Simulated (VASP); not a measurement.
# NiW7S16 (a cell with a defect) in VASP: notebook

Runs on NiW7S16 (a cell with a defect). Level: PBEsol+U. Tasks: relaxation of the atoms, single point.

All numbers are computed with VASP 6.6.1; they aren't measurements. Logs are shortened: lines on timing, memory, paths and dates and some standing lists are left out, and cuts for length are marked.

### Step 1. Starting point

The cell holds a defect, 24 atoms: a = 6.306 Å, b = 6.306 Å, c = 12.323 Å, α = 90.00°, β = 90.00°, γ = 120.00°.

### Step 2. Relaxation of the atoms, PBEsol+U, collinear spin, ferromagnetic start (atoms moved at random, drawn with an rms of 0.05 Å)

The input, INCAR:

```
  PREC = Accurate
  ENCUT = 350
  EDIFF = 1E-5
  ISMEAR = 0
  SIGMA = 0.03
  LREAL = Auto
  LASPH = T
  NELM = 120
  ALGO = Normal
  ISIF = 2
  LWAVE = F
  LCHARG = F
  ISPIN = 2
  MAGMOM = 2 0 0 0 0 0 0 0 0 0 0 0 0 0 0 0 0 0 0 0 0 0 0 0
  LORBIT = 11
  NUPDOWN = 2
  LMAXMIX = 4
  LDAU = T
  LDAUTYPE = 2
  LDAUL = 2 -1 -1
  LDAUU = 5 0 0
  LDAUJ = 0 0 0
  LDAUPRINT = 1
  GGA = PS
  IBRION = 2
  NSW = 60
  EDIFFG = -0.03
  ISYM = 0
  KPAR = 4
```

The input, KPOINTS:

```
regular mesh
0
Gamma
  3 3 2
```

The input, POSCAR:

```
NiW7S16
1.0
    6.3064000000      0.0000000000      0.0000000000
   -3.1532000000      5.4615026064      0.0000000000
    0.0000000000      0.0000000000     12.3230000000
Ni W S
1 7 16
Direct
    0.1741700000      0.3394660000      0.2501290000
    0.1660420000      0.8369630000      0.2478290000
    0.6687480000      0.3245940000      0.2507190000
    0.6639930000      0.8383010000      0.2492630000
    0.3429080000      0.1726730000      0.7493450000
    0.3296130000      0.6632780000      0.7473910000
    0.8327850000      0.1692110000      0.7500780000
    0.8234900000      0.6560310000      0.7507120000
    0.1701730000      0.3387730000      0.6243420000
    0.1713720000      0.8308990000      0.6216590000
    0.6564450000      0.3266510000      0.6215030000
    0.6655260000      0.8391850000      0.6201220000
    0.3357980000      0.1685910000      0.1260830000
    0.3442650000      0.6680620000      0.1214560000
    0.8291910000      0.1651010000      0.1242550000
    0.8425810000      0.6745210000      0.1181690000
    0.1664800000      0.3348340000      0.8749440000
    0.1553200000      0.8303200000      0.8794760000
    0.6598710000      0.3366280000      0.8777560000
    0.6686750000      0.8289550000      0.8779920000
    0.3298300000      0.1623870000      0.3793690000
    0.3319590000      0.6688190000      0.3757670000
    0.8357330000      0.1690500000      0.3746090000
    0.8323380000      0.6687840000      0.3777030000
```

Potentials or basis: VASP PAW PBE potentials, release 64 (Ni, W_sv, S).

Started as:

```sh
$ cat potpaw_PBE.64/Ni/POTCAR potpaw_PBE.64/W_sv/POTCAR potpaw_PBE.64/S/POTCAR > POTCAR
$ mpirun -np 4 vasp_std > vasp.out
```

OUTCAR:

```text
PREC = Accurate
   ENCUT = 350
   EDIFF = 1E-5
   ISMEAR = 0
   LREAL = Auto
   LASPH = T
   NELM = 120
   ISIF = 2
   ISPIN = 2
   LORBIT = 11
   NUPDOWN = 2
   GGA = PS
   IBRION = 2
   NSW = 60
   EDIFFG = -0.03
   ISYM = 0

 ion  position               nearest neighbor table
   1  0.174  0.339  0.250-  22 2.37  13 2.37  14 2.40  23 2.40  21 2.42  15 2.44   4 3.12   3 3.14
                             2 3.14   2 3.16   3 3.17   4 3.19
   2  0.166  0.837  0.248-  13 2.35  16 2.38  21 2.41  22 2.41  24 2.43  14 2.45   3 3.12   4 3.14
                             1 3.14   1 3.16   4 3.17   3 3.18
   3  0.669  0.325  0.251-  23 2.33  15 2.34  13 2.38  21 2.44  24 2.45  16 2.51   4 3.05   2 3.12
                             1 3.14   1 3.17   2 3.18   4 3.25
   4  0.664  0.838  0.249-  14 2.35  15 2.36  23 2.38  22 2.39  24 2.43  16 2.47   3 3.05   1 3.12
                             2 3.14   2 3.17   1 3.19   3 3.25
   5  0.343  0.173  0.749-  11 2.33  19 2.35   9 2.41  17 2.41  10 2.44  18 2.47   8 3.04   7 3.10
                             6 3.14   6 3.17   7 3.21   8 3.27
   6  0.330  0.663  0.747-   9 2.33  10 2.36  17 2.39  12 2.41  20 2.45  18 2.47   7 3.12   5 3.14
                             8 3.14   8 3.17   5 3.17   7 3.18
   7  0.833  0.169  0.750-  17 2.39   9 2.41  12 2.41  11 2.42  19 2.44  20 2.44   8 3.10   5 3.10
                             6 3.12   6 3.18   5 3.21   8 3.21
   8  0.823  0.656  0.751-  19 2.34  20 2.38  11 2.40  18 2.41  12 2.46  10 2.48   5 3.04   7 3.10
                             6 3.14   6 3.17   7 3.21   5 3.27
   9  0.170  0.339  0.624-   6 2.33   7 2.41   5 2.41
  10  0.171  0.831  0.622-   6 2.36   5 2.44   8 2.48
  11  0.656  0.327  0.622-   5 2.33   8 2.40   7 2.42
  12  0.666  0.839  0.620-   7 2.41   6 2.41   8 2.46
  13  0.336  0.169  0.126-   2 2.35   1 2.37   3 2.38
  14  0.344  0.668  0.121-   4 2.35   1 2.40   2 2.45
[... 8 lines left out ...]
  23  0.836  0.169  0.375-   3 2.33   4 2.38   1 2.40
  24  0.832  0.669  0.378-   2 2.43   4 2.43   3 2.45

IMPORTANT INFORMATION: All symmetrisations will be switched off!
NOSYMM: (Re-)initialisation of all symmetry stuff for point group C_1.

----------------------------------------------------------------------------------------

                                     Primitive cell

  volume of cell :     424.4339

  direct lattice vectors                    reciprocal lattice vectors
     6.306400000  0.000000000  0.000000000     0.158569073  0.091549897  0.000000000
    -3.153200000  5.461502606  0.000000000     0.000000000  0.183099794  0.000000000
     0.000000000  0.000000000 12.323000000     0.000000000  0.000000000  0.081149071

  length of vectors
     6.306400000  6.306400000 12.323000000     0.183099794  0.183099794  0.081149071

  position of ions in fractional coordinates (direct lattice)
     0.174170000  0.339466000  0.250129000
     0.166042000  0.836963000  0.247829000
     0.668748000  0.324594000  0.250719000
     0.663993000  0.838301000  0.249263000
     0.342908000  0.172673000  0.749345000
     0.329613000  0.663278000  0.747391000
[... 16 lines left out ...]
     0.835733000  0.169050000  0.374609000
     0.832338000  0.668784000  0.377703000

  ion indices of the primitive-cell ions
   primitive index   ion index
                 1           1
                 2           2
                 3           3
                 4           4
                 5           5
                 6           6
[... 16 lines left out ...]
                23          23
                24          24

----------------------------------------------------------------------------------------

 KPOINTS: regular mesh

Automatic generation of k-mesh.
 Grid dimensions read from file:
 generate k-points for:    3    3    2

 Generating k-lattice:

  Cartesian coordinates                     Fractional coordinates (reciprocal lattice)
     0.052856358  0.030516632  0.000000000     0.333333333  0.000000000  0.000000000
[... 102 lines left out ...]

[... 35 lines left out ...]
  o =  0.9190  v =  0.0000  0.0000  0.0000  0.0000  0.0000  0.2681 -0.1897  0.8746 -0.3254  0.1459      0.0000  0.0000  0.0000  0.0000  0.0000  0.0000  0.0000  0.0000  0.0000  0.0000
  o =  0.9525  v =  0.0000  0.0000  0.0000  0.0000  0.0000 -0.4809 -0.4089 -0.1581 -0.7071 -0.2767      0.0000  0.0000  0.0000  0.0000  0.0000  0.0000  0.0000  0.0000  0.0000  0.0000
  o =  0.9560  v =  0.4386  0.4286  0.0741  0.7426  0.2589  0.0000  0.0000  0.0000  0.0000  0.0000      0.0000  0.0000  0.0000  0.0000  0.0000  0.0000  0.0000  0.0000  0.0000  0.0000
  o =  0.9631  v =  0.4137  0.2413 -0.1533 -0.0679 -0.8617  0.0000  0.0000  0.0000  0.0000  0.0000      0.0000  0.0000  0.0000  0.0000  0.0000  0.0000  0.0000  0.0000  0.0000  0.0000
  o =  0.9634  v = -0.4386  0.1193 -0.8401  0.2917 -0.0507  0.0000  0.0000  0.0000  0.0000  0.0000      0.0000  0.0000  0.0000  0.0000  0.0000  0.0000  0.0000  0.0000  0.0000  0.0000

--------------------------------------- Ionic step       55  -------------------------------------------

 number of electron     204.0000014 magnetization       1.9999999

 Free energy of the ion-electron system (eV)
  ---------------------------------------------------
  ext. energy  EPLUGINS =         0.00000000
  ---------------------------------------------------
  free energy    TOTEN  =      -187.37051660 eV

  energy without entropy =     -187.36954506  energy(sigma->0) =     -187.37003083

 E-fermi :   6.8343     XC(G=0): -11.0306

 val. band max:        7.2025430736   @ k =  -0.3333   0.3333   0.5000
 cond. band min:       6.8343776109   @ k =   0.0000   0.0000   0.5000
 fundamental gap:     -0.3681654627
 Fermi energy:         7.2738446870

 spin component 1

 k-point     1 :       0.0000    0.0000    0.0000
  band No.  band energies     occupation
      1     -67.6987      1.00000
      2     -67.5952      1.00000
      3     -67.5852      1.00000
      4     -67.4159      1.00000
      5     -67.3985      1.00000
      6     -67.3977      1.00000
[... 1159 lines left out ...]
    113       9.0597      0.00000
    114       9.3389      0.00000
 Fermi energy:         6.8343029325

 spin component 2

 k-point     1 :       0.0000    0.0000    0.0000
  band No.  band energies     occupation
      1     -67.5499      1.00000
      2     -67.5091      1.00000
      3     -67.4997      1.00000
      4     -67.4117      1.00000
      5     -67.3945      1.00000
      6     -67.3939      1.00000
[... 1159 lines left out ...]
    113       9.2070      0.00000
    114       9.3668      0.00000
 [bands above 114 left out]

------------------------ aborting loop because EDIFF is reached ----------------------------------------

  FORCE on cell =-STRESS in cart. coord.  units (eV):
  Direction    XX          YY          ZZ          XY          YZ          ZX
  --------------------------------------------------------------------------------------
  -------------------------------------------------------------------------------------
  Total        1.8516960      0.7211284      1.5612893      0.9775932      0.2670523      0.5053144
  in kB        6.9898870      2.7221565      5.8936436      3.6902742      1.0080843      1.9074894
  external PRESSURE =       5.2018957 kB  Pullay stress =       0.0000000 kB
[... 39 lines left out ...]
  FREE ENERGIE OF THE ION-ELECTRON SYSTEM (eV)
  ---------------------------------------------------
  free  energy   TOTEN  =      -187.3705165969 eV

  energy  without entropy=     -187.3695450626  energy(sigma->0) =     -187.37003083

 reached required accuracy - stopping structural energy minimisation

 total charge

# of ion       s       p       d       tot
------------------------------------------
    1        0.444   0.602   8.579   9.625
    2        2.343   6.339   3.386  12.069
    3        2.339   6.341   3.377  12.057
    4        2.339   6.341   3.377  12.057
    5        2.326   6.338   3.414  12.078
    6        2.326   6.338   3.414  12.078
[... 16 lines left out ...]
   23        1.354   2.329   0.000   3.683
   24        1.356   2.333   0.000   3.689
--------------------------------------------------
tot         38.472  82.287  32.378 153.137

 magnetization (x)

# of ion       s       p       d       tot
------------------------------------------
    1        0.012   0.011   0.614   0.637
    2        0.007   0.013   0.307   0.326
    3        0.004   0.007   0.177   0.187
    4        0.004   0.007   0.176   0.186
    5        0.000   0.000   0.008   0.009
    6        0.000   0.000   0.008   0.009
[... 16 lines left out ...]
   23        0.004   0.041   0.000   0.045
   24        0.000   0.004   0.000   0.004
--------------------------------------------------
tot          0.048   0.243   1.310   1.601
```

Run time: 2.2 h. Hardware: 4 MPI ranks of Intel Xeon Platinum 8488C (Sapphire Rapids), shared host; peak memory 0.72 GiB.

What came out:

| Property | Result |
| --- | --- |
| Free energy | -187.3705 eV |
| Energy gained by relaxing | 37.0 meV/atom |
| Ionic steps | 55 |
| Pressure after relaxing | 0.5 GPa |
| Largest force after relaxing | 0.026 eV/Å |
| Net moment | 2.00 μB per cell |
| Site moments | Ni +0.64; W +0.33, +0.19, +0.01; S +0.00, +0.01, +0.03, +0.06, +0.04 μB |
| Valence electrons inside the program's atomic spheres | Ni 9.62; W 12.07, 12.06, 12.08; S 3.70, 3.67, 3.68, 3.69 |

Forces in eV/Å, atoms in the order of the input:
```
Ni   0.009  0.004 -0.020
W   -0.006 -0.008  0.007
W    0.002 -0.006  0.005
W    0.001 -0.002  0.026
W    0.000 -0.001 -0.006
W    0.002  0.001 -0.007
W   -0.003  0.001 -0.006
W    0.001  0.002 -0.007
S    0.003 -0.001  0.006
S    0.002  0.002  0.001
S    0.003  0.001  0.000
S    0.000 -0.003  0.001
S   -0.008 -0.006  0.002
S    0.001  0.006  0.003
S    0.000  0.010 -0.004
S   -0.010  0.002  0.009
S    0.004 -0.001  0.001
S    0.002  0.001  0.000
S    0.002  0.002 -0.002
S    0.001 -0.002  0.000
S    0.005 -0.003  0.001
S   -0.005  0.003 -0.008
S   -0.004 -0.001  0.001
S   -0.002  0.001 -0.005
```

Stress tensor (GPa, compression positive):
```
0.70 0.37 0.19
0.37 0.27 0.10
0.19 0.10 0.59
```

Step by step:
| step | energy change (eV) | largest force (eV/Å) | pressure (GPa) |
| --- | --- | --- | --- |
| 1 | 0.0000 | 2.2740 | -0.17 |
| 3 | -0.4624 | 0.5825 | -0.77 |
| 5 | -0.5601 | 0.4031 | 0.43 |
| 7 | -0.5862 | 0.3186 | 0.48 |
| 9 | -0.6062 | 0.2715 | 0.18 |
| 11 | -0.6273 | 0.3906 | 0.02 |
| 13 | -0.6561 | 0.2909 | 0.47 |
| 15 | -0.6804 | 0.3106 | 0.56 |
| 17 | -0.7029 | 0.3080 | 0.11 |
| 19 | -0.7161 | 0.2114 | 0.11 |
| 21 | -0.7259 | 0.2563 | 0.36 |
| 23 | -0.7330 | 0.1498 | 0.49 |
| 25 | -0.7391 | 0.1626 | 0.48 |
| 27 | -0.7452 | 0.1689 | 0.41 |
| 29 | -0.7633 | 0.2426 | 0.35 |
| 31 | -0.7707 | 0.3446 | 0.30 |
| 33 | -0.7777 | 0.3753 | 0.29 |
| 35 | -0.7915 | 0.5683 | 0.24 |
| 37 | -0.8196 | 0.5417 | 0.33 |
| 39 | -0.8218 | 0.5413 | 0.38 |
| 41 | -0.8512 | 0.3141 | 0.53 |
| 43 | -0.8637 | 0.2060 | 0.60 |
| 45 | -0.8726 | 0.1884 | 0.57 |
| 47 | -0.8811 | 0.1148 | 0.47 |
| 49 | -0.8846 | 0.0987 | 0.46 |
| 51 | -0.8864 | 0.0513 | 0.48 |
| 53 | -0.8870 | 0.0358 | 0.46 |
| 55 | -0.8873 | 0.0257 | 0.52 |

Final structure:
```xyz
24
Lattice="6.3064 0.0000 0.0000 -3.1532 5.4615 0.0000 0.0000 0.0000 12.3230" Properties=species:S:1:pos:R:3 pbc="T T T"
Ni    0.3664    2.0324    3.3619
W    -1.5902    4.5449    3.0664
W     3.1469    1.7635    3.0192
W     1.5225    4.5752    3.0165
W     1.5694    0.9145    9.2289
W    -0.0063    3.6441    9.2289
W     4.7221    0.9133    9.2343
W     3.1457    3.6440    9.2326
S    -0.0085    1.8233    7.6649
S    -1.5854    4.5536    7.6685
S     3.1493    1.8243    7.6667
S     1.5720    4.5577    7.6666
S     1.3594    0.9301    1.6545
S    -0.0947    3.4414    1.6547
S     4.4698    0.7600    1.3153
S     3.1034    3.6119    1.4955
S    -0.0070    1.8242   10.7930
S    -1.5815    4.5559   10.7970
S     3.1425    1.8238   10.7954
S     1.5681    4.5515   10.7952
S     1.7155    0.8796    4.7030
S     0.0425    3.7790    4.7028
S     4.9324    1.0272    4.4253
S     3.1289    3.6285    4.5742
```

Eigenvalues of the final occupation matrices:
```tsv
site	spin	trace	eigenvalues
site 1 d	1	4.61	0.86 0.87 0.96 0.96 0.96
site 1 d	2	4.00	0.50 0.72 0.90 0.92 0.95
```

Caveat: the k mesh is coarse (spacing up to 0.38 Å⁻¹), so the values aren't converged; the PAW data sets were made with another functional, which shifts forces and pressure a little; the total moment is fixed, so each spin has its own Fermi level. The state reached can hang on the start; a lower one may exist.

### Step 3. Single point, PBEsol+U, collinear spin, ferromagnetic start

The input, INCAR:

```
PREC = Accurate
ENCUT = 350
EDIFF = 1E-5
ISMEAR = 0
SIGMA = 0.03
LREAL = Auto
LASPH = T
NELM = 120
ALGO = Normal
ISIF = 2
LWAVE = F
LCHARG = F
ISPIN = 2
MAGMOM = 2 0 0 0 0 0 0 0 0 0 0 0 0 0 0 0 0 0 0 0 0 0 0 0
LORBIT = 11
LMAXMIX = 4
LDAU = T
LDAUTYPE = 2
LDAUL = 2 -1 -1
LDAUU = 5 0 0
LDAUJ = 0 0 0
LDAUPRINT = 1
GGA = PS
NBANDS = 124
ISYM = 0
KPAR = 4
```

KPOINTS is that of step 2.

The input, POSCAR:

```
NiW7S16                                 
1.0
    6.3064000000      0.0000000000      0.0000000000
   -3.1532000000      5.4615026064      0.0000000000
    0.0000000000      0.0000000000     12.3230000000
  Ni              W               S             
     1     7    16
Direct
     0.2441643376671359    0.3721383431274681    0.2728131495588923
     0.1639309742341527    0.8321736142203424    0.2488359408039890
     0.6604437932151038    0.3228934555261335    0.2450054224006664
     0.6602810899053556    0.8377192559922045    0.2447826642787115
     0.3325747560861300    0.1674434860407231    0.7489173820359354
     0.3326168242861473    0.6672292315648212    0.7489130536254853
     0.8323898680427251    0.1672199860357033    0.7493509712577267
     0.8324209662878143    0.6672072572410852    0.7492154146128036
     0.1655727562508726    0.3338539201379221    0.6219969689862922
     0.1654849724258407    0.8337566497234233    0.6222902486028116
     0.6664025599574872    0.3340283481609018    0.6221464736308642
     0.6665193596655803    0.8345057724277047    0.6221374244223916
     0.3007065658215438    0.1702967730362382    0.1342610695662630
     0.3000505315980522    0.6301260909178567    0.1342774501745373
     0.7783564702500650    0.1391639379886068    0.1067347428261020
     0.8227802872689690    0.6613470559711293    0.1213572117286238
     0.1659047598716929    0.3340197004884705    0.8758420462504353
     0.1663160355492122    0.8341757373302974    0.8761640869879680
     0.6652682974927459    0.3339433986664839    0.8760362469971639
     0.6653420319357315    0.8333743630425913    0.8760190056674675
     0.3525598833568078    0.1610608191474582    0.3816452996221243
     0.3527111672006985    0.6919375322133223    0.3816316218516327
     0.8761733319862033    0.1880885585680597    0.3591086915555781
     0.8283343796439254    0.6643737124310494    0.3711884125555255
```

Potentials or basis: VASP PAW PBE potentials, release 64 (Ni, W_sv, S).

Started as:

```sh
$ cat potpaw_PBE.64/Ni/POTCAR potpaw_PBE.64/W_sv/POTCAR potpaw_PBE.64/S/POTCAR > POTCAR
$ mpirun -np 4 vasp_std > vasp.out
```

Run time: 11 min. Hardware: 4 MPI ranks of Intel Xeon Platinum 8488C (Sapphire Rapids), shared host; peak memory 0.7 GiB.

Results (log left out):

- Free energy: -187.4222 eV
- Pressure: 0.2 GPa
- Largest force: 0.641 eV/Å
- Band gap on the k mesh: none (metal or under the smearing width)
- Net moment: 0.41 μB per cell
- Site moments: Ni -0.00; W +0.13, +0.05, +0.00, -0.00; S +0.00, +0.02, +0.01, -0.00 μB
- Valence electrons inside the program's atomic spheres: Ni 9.65; W 12.07, 12.06, 12.08; S 3.70, 3.67, 3.68, 3.69

Forces on the atoms (eV/Å):
```
Ni   0.059  0.033 -0.139
W   -0.551 -0.324 -0.051
W   -0.071  0.241  0.069
W    0.175 -0.189  0.092
W   -0.006  0.004 -0.002
W    0.002 -0.007 -0.003
W    0.000  0.002  0.001
W   -0.004 -0.001 -0.008
S   -0.001 -0.003 -0.004
S    0.003  0.003 -0.014
S    0.008  0.000 -0.011
S    0.002  0.002 -0.011
S   -0.028  0.226  0.265
S    0.191 -0.130  0.270
S   -0.074 -0.032  0.178
S    0.056  0.040  0.002
S    0.007  0.001  0.008
S    0.004  0.002  0.014
S   -0.004  0.008  0.010
S    0.004 -0.010  0.011
S   -0.147  0.262 -0.294
S    0.150 -0.261 -0.303
S    0.119  0.070 -0.101
S    0.104  0.062  0.020
```

Stress tensor (GPa, compression positive):
```
 0.51  0.30  0.24
 0.30  0.16  0.13
 0.24  0.13 -0.13
```

Levels at points of the mesh, in eV from the Fermi level:
Spin up:
| k point | band 98 | band 99 | band 100 | band 101 | band 102 | band 103 | band 104 | band 105 | band 106 | band 107 |
| --- | --- | --- | --- | --- | --- | --- | --- | --- | --- | --- |
| (0.00, 0.00, 0.00) | -1.20 | -1.16 | -0.49 | -0.32 | -0.25 | 0.14 | 1.07 | 1.43 | 2.28 | 2.49 |
| (0.00, 0.00, 0.50) | -1.25 | -0.81 | -0.52 | -0.32 | -0.07 | 0.14 | 1.08 | 1.44 | 2.28 | 2.49 |
Spin down:
| k point | band 99 | band 100 | band 101 | band 102 | band 103 | band 104 | band 105 | band 106 |
| --- | --- | --- | --- | --- | --- | --- | --- | --- |
| (0.00, 0.00, 0.00) | -1.15 | -0.44 | -0.26 | -0.24 | 0.23 | 1.14 | 1.32 | 2.34 |
| (0.00, 0.00, 0.50) | -0.78 | -0.47 | -0.26 | -0.06 | 0.23 | 1.14 | 1.33 | 2.34 |

Eigenvalues of the final occupation matrices:
| site | spin | trace | eigenvalues |
| --- | --- | --- | --- |
| site 1 d | 1 | 4.32 | 0.68 0.80 0.94 0.95 0.95 |
| site 1 d | 2 | 4.33 | 0.73 0.77 0.93 0.94 0.95 |

Caveat: the k mesh is coarse (spacing up to 0.38 Å⁻¹), so the values aren't converged; the PAW data sets were made with another functional, which shifts forces and pressure a little.
